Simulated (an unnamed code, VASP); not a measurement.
# Ti13Si23 in two plane-wave programs

Aim: how closely do two programs agree when they are given the same cell, functional and k mesh? The structure shown is the end of the VASP relaxation below.

Calculated with the unnamed code; plane waves, with VASP 6.6.1 beside it; single point at LDA.

## Step 1: The structure

The cell holds 36 atoms: 13 Ti and 23 Si. Its edges and angles: a = 7.709 Å, b = 7.709 Å, c = 10.460 Å, α = 76.9°, β = 76.9°, γ = 118.4°. It derives from TiSi2. Nearest the centre at fractional (0.875, 0.375, 0.125): Ti13 at 0.00 Å, Si20 at 2.52 Å, Si24 at 2.52 Å, Si19 at 2.52 Å, Si21 at 2.52 Å, Ti7 at 2.69 Å, Ti9 at 2.69 Å, Ti3 at 2.69 Å.

## Step 2: VASP: relaxation, LDA

This run makes the geometry at which the two programs are then compared.

Lines of VASP's logs that name or quote its potential files are left out.

Input file INCAR:

```
SYSTEM = Ti13Si23
PREC = Normal
ENCUT = 300
EDIFF = 1E-05
NELM = 120
ISMEAR = 1
SIGMA = 0.2
LREAL = Auto
ALGO = Fast
GGA = CA
NBANDS = 104
ISPIN = 2
MAGMOM = 0 0 0 0 0 0 0 0 0 0 0 0 0.6 0 0 0 0 0 0.6 0 0.6 0 0 0.6 0 0 0 0 0 0 0 0 0 0 0 0
LASPH = .TRUE.
LMAXMIX = 4
LORBIT = 11
LWAVE = .FALSE.
LCHARG = .TRUE.
KPAR = 4
NCORE = 2
IBRION = 2
NSW = 50
ISIF = 2
EDIFFG = -0.03
POTIM = 0.4
MAXMIX = 40
ISYM = 2
```

Input file POSCAR:

```
Ti13Si23
1.0
    1.7433413960      6.6223680439      3.5401535013
    1.7433413960     -6.6223680439      3.5401535013
   10.4600483760      0.0000000000      0.0000000000
Ti Si
13 23
Direct
    0.5226799000      0.7273201000      0.1250000000
    0.5226799000      0.7273201000      0.4583333300
    0.0226799000      0.2273201000      0.2916666700
    0.5226799000      0.7273201000      0.7916666700
    0.0226799000      0.2273201000      0.6250000000
    0.0226799000      0.2273201000      0.9583333300
    0.9773201000      0.7726799000      0.0416666700
    0.9773201000      0.7726799000      0.3750000000
    0.4773201000      0.2726799000      0.2083333300
    0.9773201000      0.7726799000      0.7083333300
    0.4773201000      0.2726799000      0.5416666700
    0.4773201000      0.2726799000      0.8750000000
    0.8745008300      0.3754991700      0.1250000000
    0.8745008300      0.3754991700      0.4583333300
    0.3745008300      0.8754991700      0.2916666700
    0.8745008300      0.3754991700      0.7916666700
    0.3745008300      0.8754991700      0.6250000000
    0.3745008300      0.8754991700      0.9583333300
    0.6254991700      0.1245008300      0.0416666700
    0.6254991700      0.1245008300      0.3750000000
    0.1254991700      0.6245008300      0.2083333300
    0.6254991700      0.1245008300      0.7083333300
    0.1254991700      0.6245008300      0.5416666700
    0.1254991700      0.6245008300      0.8750000000
    0.1847297800      0.0652702200      0.1250000000
    0.1847297800      0.0652702200      0.4583333300
    0.6847297800      0.5652702200      0.2916666700
    0.1847297800      0.0652702200      0.7916666700
    0.6847297800      0.5652702200      0.6250000000
    0.6847297800      0.5652702200      0.9583333300
    0.3152702200      0.4347297800      0.0416666700
    0.3152702200      0.4347297800      0.3750000000
    0.8152702200      0.9347297800      0.2083333300
    0.3152702200      0.4347297800      0.7083333300
    0.8152702200      0.9347297800      0.5416666700
    0.8152702200      0.9347297800      0.8750000000
```

Input file KPOINTS:

```
Automatic mesh
0
Gamma
4 4 3
0 0 0
```

PAW data sets: Ti and Si (LDA family, release 64).

Started as:

```
mpirun -np 8 vasp_std
```

Numbers of over 12 decimals in the logs are rounded to 6 here.

What it wrote:

```text
[banner, memory and clock lines left out]
running    8 mpi-ranks, on    1 nodes
[...]
LDA part: xc-table for (Slater(with rela. corr.)+CA(PZ))
 , standard interpolation
 POSCAR, INCAR and KPOINTS ok, starting setup
[...]
entering main loop
       N       E                     dE             d eps       ncg     rms          rms(c)
DAV:   1     0.640287580040E+03    0.64029E+03   -0.33684E+04 10816   0.784E+02
DAV:   2    -0.170082482262E+03   -0.81037E+03   -0.76704E+03 10816   0.242E+02
DAV:   3    -0.286692246023E+03   -0.11661E+03   -0.11072E+03 15216   0.846E+01
DAV:   4    -0.292000390388E+03   -0.53081E+01   -0.52214E+01 14360   0.191E+01
[...]
RMM:  17    -0.270652420813E+03    0.10256E-03   -0.89044E-04 11242   0.820E-02    0.643E-02
RMM:  18    -0.270652420530E+03    0.28242E-06   -0.27191E-04 11508   0.415E-02    0.371E-02
RMM:  19    -0.270652413272E+03    0.72580E-05   -0.63801E-05 10066   0.230E-02
   1 F= -.27065241E+03 E0= -.27065065E+03  d E =-.270652E+03  mag=     0.0004
[... from here on, the cycles between the ionic steps are left out ...]
   2 F= -.27081701E+03 E0= -.27081457E+03  d E =-.164595E+00  mag=     0.0000
   3 F= -.27086081E+03 E0= -.27085794E+03  d E =-.208399E+00  mag=    -0.0002
   4 F= -.27088322E+03 E0= -.27088034E+03  d E =-.224083E-01  mag=    -0.0001
   5 F= -.27089239E+03 E0= -.27088952E+03  d E =-.315770E-01  mag=    -0.0002
   6 F= -.27090059E+03 E0= -.27089744E+03  d E =-.820149E-02  mag=    -0.0004
   7 F= -.27090220E+03 E0= -.27089888E+03  d E =-.981341E-02  mag=    -0.0002
   8 F= -.27090458E+03 E0= -.27090123E+03  d E =-.237300E-02  mag=    -0.0002
   9 F= -.27090481E+03 E0= -.27090145E+03  d E =-.260789E-02  mag=    -0.0001
  10 F= -.27090527E+03 E0= -.27090193E+03  d E =-.463691E-03  mag=    -0.0000
 trial-energy change:   -0.000464  1 .order   -0.000449   -0.000778   -0.000120
 step:   2.0615(harm=  2.0615)  dis= 0.00299  next Energy=  -270.905271 (dE=-0.460E-03)
 reached required accuracy - stopping structural energy minimisation
```

Parts of OUTCAR (step 2):

```text
  Total        9.0986613     -3.0304838      7.1927420      0.0000099      0.0000205      0.7149358
  in kB       29.7227499     -9.8997325     23.4966510      0.0000322      0.0000670      2.3354928
  external PRESSURE =      14.4398895 kB  Pullay stress =       0.0000000 kB

 POSITION                                       TOTAL-FORCE (eV/Angst)
 -----------------------------------------------------------------------------------
      3.48668     -1.34307      4.42519        -0.000007     -0.001409     -0.000017
      6.98684     -1.35000      4.41100         0.005813     -0.002511     -0.004716
      3.54921     -1.31840      0.89046        -0.002921     -0.002717      0.004056
     10.44658     -1.35000      4.43938        -0.005799     -0.002600      0.004655
      6.97337     -1.36561      0.88504        -0.000045      0.000295     -0.000031
     10.39752     -1.31840      0.87961         0.003026     -0.002712     -0.004071
      3.48839      1.33326      6.25091        -0.001599      0.000247     -0.001218
      6.98124      1.33705      6.19388         0.005805      0.000744      0.001078
      3.48498      1.33325      2.59948         0.001618      0.000360      0.001157
     10.45163      1.34898      6.19507        -0.005765      0.004366     -0.005436
      6.98179      1.34898      2.65531         0.005786      0.004419      0.005525
     10.45217      1.33706      2.65650        -0.005808      0.000646     -0.000984
      3.48668      3.30498      4.42519         0.000054     -0.003334     -0.000037
      6.96597      3.28622      4.42840        -0.000282      0.002239      0.007507
[...]
-----------------------------------------------------------------------------------
    total drift:                               -0.000009      0.001813     -0.000076

  FREE ENERGIE OF THE ION-ELECTRON SYSTEM (eV)
  ---------------------------------------------------
  free  energy   TOTEN  =      -270.9052745795 eV

  energy  without entropy=     -270.8952311440  energy(sigma->0) =     -270.90192677

 reached required accuracy - stopping structural energy minimisation

 magnetization (x)
# of ion       s       p       d       tot
------------------------------------------
    1        0.000   0.000   0.000   0.000
    2       -0.000   0.000   0.000   0.000
    3       -0.000   0.000   0.000   0.000
    4       -0.000   0.000   0.000   0.000
    5       -0.000  -0.000  -0.000  -0.000
    6       -0.000   0.000   0.000   0.000
    7        0.000   0.000   0.000   0.000
    8       -0.000   0.000   0.000   0.000
    9       -0.000   0.000   0.000   0.000
   10       -0.000  -0.000   0.000   0.000
   11       -0.000  -0.000  -0.000  -0.000
   12       -0.000   0.000   0.000   0.000
   13        0.000  -0.000  -0.000  -0.000
[...]
--------------------------------------------------
tot         -0.000   0.000   0.000   0.000

[... 1 further part left out ...]
```

(Part 1 of 2 ends here.)

[Lines on the potential files, build, host, timing and source positions are cut from VASP's logs without a mark.]

[Logs are printed without paths, hosts, clocks, repeated set-up lines and the standing remarks that a program may print on its own settings, such as how far it seeks lower states.]

[Hosts, paths, dates, database ids (printed as entryN), source tags and the programs' standing remarks are cut or masked in the printed files.]
